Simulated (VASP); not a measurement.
# HfTi under changes of volume

One of the cells (20.315 Å³/atom); the others are scaled copies at fixed shape and fractional positions:

```
CELL_PARAMETERS angstrom
3.10659 0.00000 0.00000
-1.55329 2.69038 0.00000
0.00000 0.00000 4.86124
ATOMIC_POSITIONS crystal
Hf 0.66667 0.33333 0.50000
Ti 0.33333 0.66667 0.00000
```

The cell comes from a database or a generator and needn't be the stable form of this composition.

```yaml
Program: VASP 6.6.1
Functional: PBE
Potentials_or_basis: VASP PAW PBE potentials, release 64 (Hf_pv, Ti_sv)
Cutoff: 520 eV
k_mesh: 10 × 10 × 6
Occupations: fermi-dirac, width 0.05 eV
Spin: no spin polarisation
```

| volume (Å³/atom) | energy over the lowest point (meV/atom) | pressure (GPa) |
| --- | --- | --- |
| 18.722 | 30.51 | 8.1 |
| 19.120 | ? | ? |
| 19.518 | 3.56 | 3.0 |
| 20.315 | 0.00 | -1.4 |
| 20.713 | 5.78 | -3.3 |
| 21.112 | 16.08 | -5.0 |

What does the run at 19.120 Å³/atom give?

Energy over the lowest point 13.84 meV/atom; pressure 5.4 GPa.

Worked out: A Birch-Murnaghan fit of order 3 (a polynomial in V^(-2/3)) to the other rows has its minimum at 20.05 Å³/atom with B0 = V·E''(V) = 105 GPa and B' = 3.4 at fixed shape and positions, which overstates the stiffness. It gives 13.85 meV/atom at 19.120 Å³/atom, against the run's 13.84, and -dE/dV = 5.4 GPa, against 5.4.

Energies are extrapolated to zero smearing.

Timing: 6 timed runs behind this (PBE equation of state; inputs of 2 atoms) took 52 to 69 s of wall time each (median 55 s), on one MPI rank of Intel Xeon Platinum 8175M (Skylake/Cascade Lake). Launch command: `mpirun -np 1 vasp_std > vasp.out`. The hosts were shared with other jobs, which can slow a run.
